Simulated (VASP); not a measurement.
**VASP 6.6.1, r²SCAN single-point calculation, CsH3O2 (strained database structure)**

INCAR

```
LWAVE = .FALSE.
NELM = 120
NSW = 0
PREC = Accurate
LASPH = .TRUE.
LELF = .TRUE.
NBANDS = 21
EDIFF = 1E-7
LREAL = .FALSE.
ISIF = 2
IBRION = -1
ENCUT = 520
LCHARG = .TRUE.
METAGGA = R2SCAN
ALGO = Normal
ISMEAR = 0
SIGMA = 0.01
```

KPOINTS

```
KPOINTS created by Atomic Simulation Environment
0
Gamma
6 6 6
0 0 0
```

KPOINTS_OPT

```
special points
9
Reciprocal
0.0000000000 0.0000000000 0.0000000000 1
0.0000000000 0.5000000000 0.5000000000 1
0.0000000000 0.6748385700 0.3251614300 1
0.0000000000 0.3251614300 -0.3251614300 1
0.5000000000 0.0000000000 0.0000000000 1
0.5000000000 0.3251614300 -0.3251614300 1
0.5000000000 0.6748385700 0.3251614300 1
0.5000000000 0.5000000000 0.5000000000 1
0.0000000000 0.5000000000 0.0000000000 1
```

POSCAR

```
Cs H  O
 1.0000000000000000
     4.0164795183999997    0.0000000000000000    0.0000000000000000
     0.0000000000000000    2.2275761706999999    4.0626092285000004
     0.0000000000000000   -2.2275761706999999    4.0626092285000004
 Cs  H   O
   1   3   2
Cartesian
  0.0000000000000000 -0.0000000000000000  8.0024255953948131
  2.0082397591999999 -0.0000000000000000  4.5557919062572365
  2.0082397591999999 -0.8368227025925199  2.1242808338474886
  2.0082397591999999  0.8368227025925199  2.1242808338474886
  2.0082397591999999 -0.0000000000000000  5.5240751609364072
  2.0082397591999999  0.0000000000000000  2.7049859265155050
```

VASP ran with the recommended PBE PAW datasets (24 valence electrons in the cell).

Command

```
mpirun -np 1 vasp_std
```

OSZICAR

```
N       E                     dE             d eps       ncg     rms          rms(c)
DAV:   1     0.863122828436E+02    0.86312E+02   -0.12384E+04  2184   0.106E+03
DAV:   2    -0.574598605579E+02   -0.14377E+03   -0.13888E+03  2768   0.221E+02
DAV:   3    -0.657668727047E+02   -0.83070E+01   -0.82809E+01  2732   0.550E+01
DAV:   4    -0.658172107655E+02   -0.50338E-01   -0.50323E-01  2670   0.491E+00
DAV:   5    -0.658174954737E+02   -0.28471E-03   -0.28470E-03  2757   0.358E-01    0.965E+00
DAV:   6    -0.551158264844E+02    0.10702E+02   -0.53761E+00  2904   0.197E+01    0.344E+00
DAV:   7    -0.551134438192E+02    0.23827E-02   -0.26447E+00  2801   0.101E+01    0.265E+00
DAV:   8    -0.551630044669E+02   -0.49561E-01   -0.85228E-01  2475   0.594E+00    0.159E+00
DAV:   9    -0.550909137329E+02    0.72091E-01   -0.44490E-01  2802   0.433E+00    0.348E-01
DAV:  10    -0.550915488292E+02   -0.63510E-03   -0.29228E-02  2663   0.112E+00    0.114E-01
DAV:  11    -0.550921925608E+02   -0.64373E-03   -0.19367E-03  2584   0.324E-01    0.278E-02
DAV:  12    -0.550922257275E+02   -0.33167E-04   -0.95677E-05  2748   0.667E-02    0.162E-02
DAV:  13    -0.550922440310E+02   -0.18304E-04   -0.95314E-05  2662   0.644E-02    0.216E-02
DAV:  14    -0.550922327398E+02    0.11291E-04   -0.43568E-05  2677   0.413E-02    0.198E-03
DAV:  15    -0.550922327357E+02    0.40616E-08   -0.20466E-06  2544   0.106E-02    0.986E-04
DAV:  16    -0.550922329961E+02   -0.26043E-06   -0.90625E-08  1895   0.213E-03    0.444E-04
DAV:  17    -0.550922328792E+02    0.11696E-06   -0.20583E-08  1542   0.112E-03    0.225E-04
DAV:  18    -0.550922328675E+02    0.11717E-07   -0.27266E-09  1457   0.371E-04
   1 F= -.55092233E+02 E0= -.55092233E+02  d E =-.328514E-48
       N       E                     dE             ncg
DAV:   1     0.160767561797E+04   -0.59690E+04      378
DAV:   2     0.389324034482E+03   -0.12184E+04      477
DAV:   3     0.314624974127E+03   -0.74699E+02      453
DAV:   4     0.314100420629E+03   -0.52455E+00      477
DAV:   5     0.314097158821E+03   -0.32618E-02      462
DAV:   6     0.314097133634E+03   -0.25187E-04      506
DAV:   7     0.314097133447E+03   -0.18652E-06      437
DAV:   8     0.314097133445E+03   -0.22819E-08      368
```

From OUTCAR

```
k-points           NKPTS =     52   k-points in BZ     NKDIM =     52   number of bands    NBANDS=     21

   NELECT =      24.0000    total number of electrons

   dimension x,y,z NGX =    30 NGY =   36 NGZ =   36
   dimension x,y,z NGXF=    60 NGYF=   72 NGZF=   72

  energy-cutoff  :      520.00
  volume of cell :       72.70
      direct lattice vectors                 reciprocal lattice vectors
     4.016479518  0.000000000  0.000000000     0.248974256  0.000000000  0.000000000
     0.000000000  2.227576171  4.062609229     0.000000000  0.224459216  0.123073614
     0.000000000 -2.227576171  4.062609229     0.000000000 -0.224459216  0.123073614

 k-points in reciprocal lattice and weights: KPOINTS created by Atomic Simulation Env
   0.00000000  0.00000000  0.00000000       0.005
   0.16666667  0.00000000  0.00000000       0.009
   0.33333333  0.00000000  0.00000000       0.009
   0.50000000  0.00000000  0.00000000       0.005
   0.00000000  0.16666667 -0.00000000       0.019
   0.16666667  0.16666667 -0.00000000       0.037
   0.33333333  0.16666667 -0.00000000       0.037
   0.50000000  0.16666667 -0.00000000       0.019
   ...

 E-fermi :  -0.1714

 k-point     1 :       0.0000    0.0000    0.0000
  band No.  band energies     occupation
      1     -20.9804      2.00000
      2     -19.9057      2.00000
      3     -17.8838      2.00000
      4      -7.7921      2.00000
      5      -7.0156      2.00000
      6      -6.8564      2.00000
      7      -6.7501      2.00000
      8      -5.8704      2.00000
      9      -2.4467      2.00000
     10      -1.6418      2.00000
     11      -0.7823      2.00000
     12      -0.2720      2.00000
     13       5.0391      0.00000
     14       5.0931      0.00000
     15       7.9245      0.00000
     16       8.4927      0.00000
     17      10.0669      0.00000
     18      10.2450      0.00000
     19      12.5347      0.00000
     20      13.2764      0.00000
     21      13.2906      0.00000

 k-point     2 :       0.1667    0.0000    0.0000
  band No.  band energies     occupation
      1     -20.9072      2.00000
      2     -19.9617      2.00000
      3     -17.8857      2.00000
      4      -7.7561      2.00000
      5      -7.0478      2.00000
      6      -6.9538      2.00000
      7      -6.7403      2.00000
      8      -5.8618      2.00000
      9      -2.5164      2.00000
     10      -1.8663      2.00000
     11      -0.8313      2.00000
     12      -0.3800      2.00000
     13       5.5287      0.00000
     14       5.8844      0.00000
     15       7.7042      0.00000
     16       8.2278      0.00000
     17       9.3230      0.00000
     18       9.4077      0.00000
     19      12.9109      0.00000
     20      13.5568      0.00000
     21      14.2183      0.00000

 k-point     3 :       0.3333    0.0000    0.0000
  band No.  band energies     occupation
      1     -20.7177      2.00000
      2     -20.1172      2.00000
      3     -17.8889      2.00000
      4      -7.6815      2.00000
      5      -7.3966      2.00000
      6      -6.8198      2.00000
      7      -6.7216      2.00000
      8      -5.8502      2.00000
      9      -2.6643      2.00000
     10      -2.2640      2.00000
     11      -0.9326      2.00000
     12      -0.5646      2.00000
     13       6.5635      0.00000
     14       7.3172      0.00000
     15       7.5912      0.00000
     16       7.7633      0.00000
     17       8.4551      0.00000
     18       8.5578      0.00000
     19      12.8352      0.00000
     20      13.7940      0.00000
     21      14.1667      0.00000

 k-point     4 :       0.5000    0.0000    0.0000
  band No.  band energies     occupation
      1     -20.5576      2.00000
      2     -20.2603      2.00000
      3     -17.8906      2.00000
      4      -7.6427      2.00000
      5      -7.5571      2.00000
      6      -6.7459      2.00000
      7      -6.7128      2.00000
      8      -5.8482      2.00000
      9      -2.7423      2.00000
     10      -2.4430      2.00000
     11      -0.9849      2.00000
     12      -0.6475      2.00000
     13       7.0392      0.00000
     14       7.3214      0.00000
     15       7.5553      0.00000
     16       7.8716      0.00000
     17       8.1134      0.00000
     18       8.9244      0.00000
     19      13.6004      0.00000
     20      14.0479      0.00000
     21      14.3414      0.00000

 k-point     5 :       0.0000    0.1667   -0.0000
  band No.  band energies     occupation
      1     -20.9042      2.00000
      2     -19.9161      2.00000
      3     -17.9950      2.00000
      4      -7.9641      2.00000
      5      -7.0650      2.00000
      6      -6.8144      2.00000
      7      -6.6537      2.00000
      8      -5.5795      2.00000
      9      -2.5889      2.00000
     10      -1.6758      2.00000
     11      -0.9272      2.00000
     12      -0.3518      2.00000
     13       5.3722      0.00000
     14       5.6631      0.00000
     15       7.7681      0.00000
     16       8.4676      0.00000
     17       9.8364      0.00000
     18      10.0870      0.00000
     19      11.7763      0.00000
     20      13.3393      0.00000
     21      13.7584      0.00000

 k-point     6 :       0.1667    0.1667   -0.0000
  band No.  band energies     occupation
      1     -20.8378      2.00000
      2     -19.9614      2.00000
      3     -17.9961      2.00000
      4      -7.9221      2.00000
      5      -7.0597      2.00000
      6      -6.9619      2.00000
      7      -6.6829      2.00000
      8      -5.6022      2.00000
      9      -2.6445      2.00000
     10      -1.8358      2.00000
     11      -0.8935      2.00000
     12      -0.4625      2.00000
     13       5.9362      0.00000
     14       6.2210      0.00000
     15       7.7130      0.00000
     16       8.2524      0.00000
     17       9.1389      0.00000
     18       9.3316      0.00000
     19      12.8456      0.00000
     20      13.8083      0.00000
     21      14.1193      0.00000

 k-point     7 :       0.3333    0.1667   -0.0000
  band No.  band energies     occupation
      1     -20.6711      2.00000
      2     -20.0855      2.00000
      3     -17.9983      2.00000
      4      -7.8814      2.00000
      5      -7.2847      2.00000
      6      -6.9142      2.00000
      7      -6.7606      2.00000
      8      -5.6567      2.00000
      9      -2.7524      2.00000
     10      -2.0991      2.00000
     11      -0.8766      2.00000
     12      -0.6649      2.00000
     13       6.7058      0.00000
     14       7.4244      0.00000
     15       7.5575      0.00000
     16       8.0098      0.00000
     17       8.4460      0.00000
     18       9.0430      0.00000
     19      13.2010      0.00000
     20      13.8585      0.00000
     21      14.4337      0.00000

 k-point     8 :       0.5000    0.1667   -0.0000
  band No.  band energies     occupation
      1     -20.5449      2.00000
      2     -20.1905      2.00000
      3     -17.9995      2.00000
      4      -7.9148      2.00000
      5      -7.3244      2.00000
      6      -6.9166      2.00000
      7      -6.7715      2.00000
      8      -5.6902      2.00000
      9      -2.8014      2.00000
     10      -2.2184      2.00000
     11      -0.8794      2.00000
     12      -0.7601      2.00000
     13       7.0332      0.00000
     14       7.3727      0.00000
     15       7.5693      0.00000
     16       7.9680      0.00000
     17       8.1111      0.00000
     18      10.1444      0.00000
     19      13.5083      0.00000
     20      13.8280      0.00000
     21      14.6009      0.00000

 k-point     9 :       0.0000    0.3333   -0.0000
  band No.  band energies     occupation
      1     -20.7338      2.00000
      2     -19.9331      2.00000
      3     -18.2400      2.00000
      4      -8.0915      2.00000
      5      -7.2640      2.00000
      6      -6.7279      2.00000
      7      -6.5453      2.00000
      8      -4.9825      2.00000
      9      -3.0374      2.00000
     10      -1.7267      2.00000
     11      -0.9464      2.00000
     12      -0.5391      2.00000
     13       5.6775      0.00000
     14       6.4829      0.00000
     15       7.9241      0.00000
     16       9.4157      0.00000
     17       9.5024      0.00000
     18       9.8892      0.00000
     19      10.9801      0.00000
     20      13.3431      0.00000
     21      13.7446      0.00000

 ...

  Total        0.9575400      0.2940061      0.3191619      0.0000000      0.0000000      0.0000000
  in kB       21.1034928      6.4796827      7.0340981      0.0000000      0.0000000      0.0000000
  external PRESSURE =      11.5390912 kB  Pullay stress =       0.0000000 kB

 POSITION                                       TOTAL-FORCE (eV/Angst)
 -----------------------------------------------------------------------------------
      0.00000      0.00000      8.00243         0.000000     -0.000000     -0.002339
      2.00824      0.00000      4.55579         0.000000     -0.000000     -0.184374
      2.00824     -0.83682      2.12428         0.000000     -0.109035     -0.019045
      2.00824      0.83682      2.12428         0.000000      0.109035     -0.019045
      2.00824      0.00000      5.52408         0.000000     -0.000000      0.161003
      2.00824      0.00000      2.70499         0.000000     -0.000000      0.063799
 -----------------------------------------------------------------------------------
    total drift:                                0.000000     -0.000000     -0.000018

  FREE ENERGIE OF THE ION-ELECTRON SYSTEM (eV)
  ---------------------------------------------------
  free  energy   TOTEN  =       -55.0922328675 eV

  energy  without entropy=      -55.0922328675  energy(sigma->0) =      -55.09223287
```

* gap between bands v and c: 5.31 eV
* least direct gap: 5.31 eV
* pressure: 1.2 GPa
* largest force: 0.18 eV/Å

Band v is the last that the valence electrons fill when counted band by band, and c is the next.

The run took about 4.6 min on one core of a shared host (Intel Xeon Platinum 8488C) and held 0.27 GiB at most.
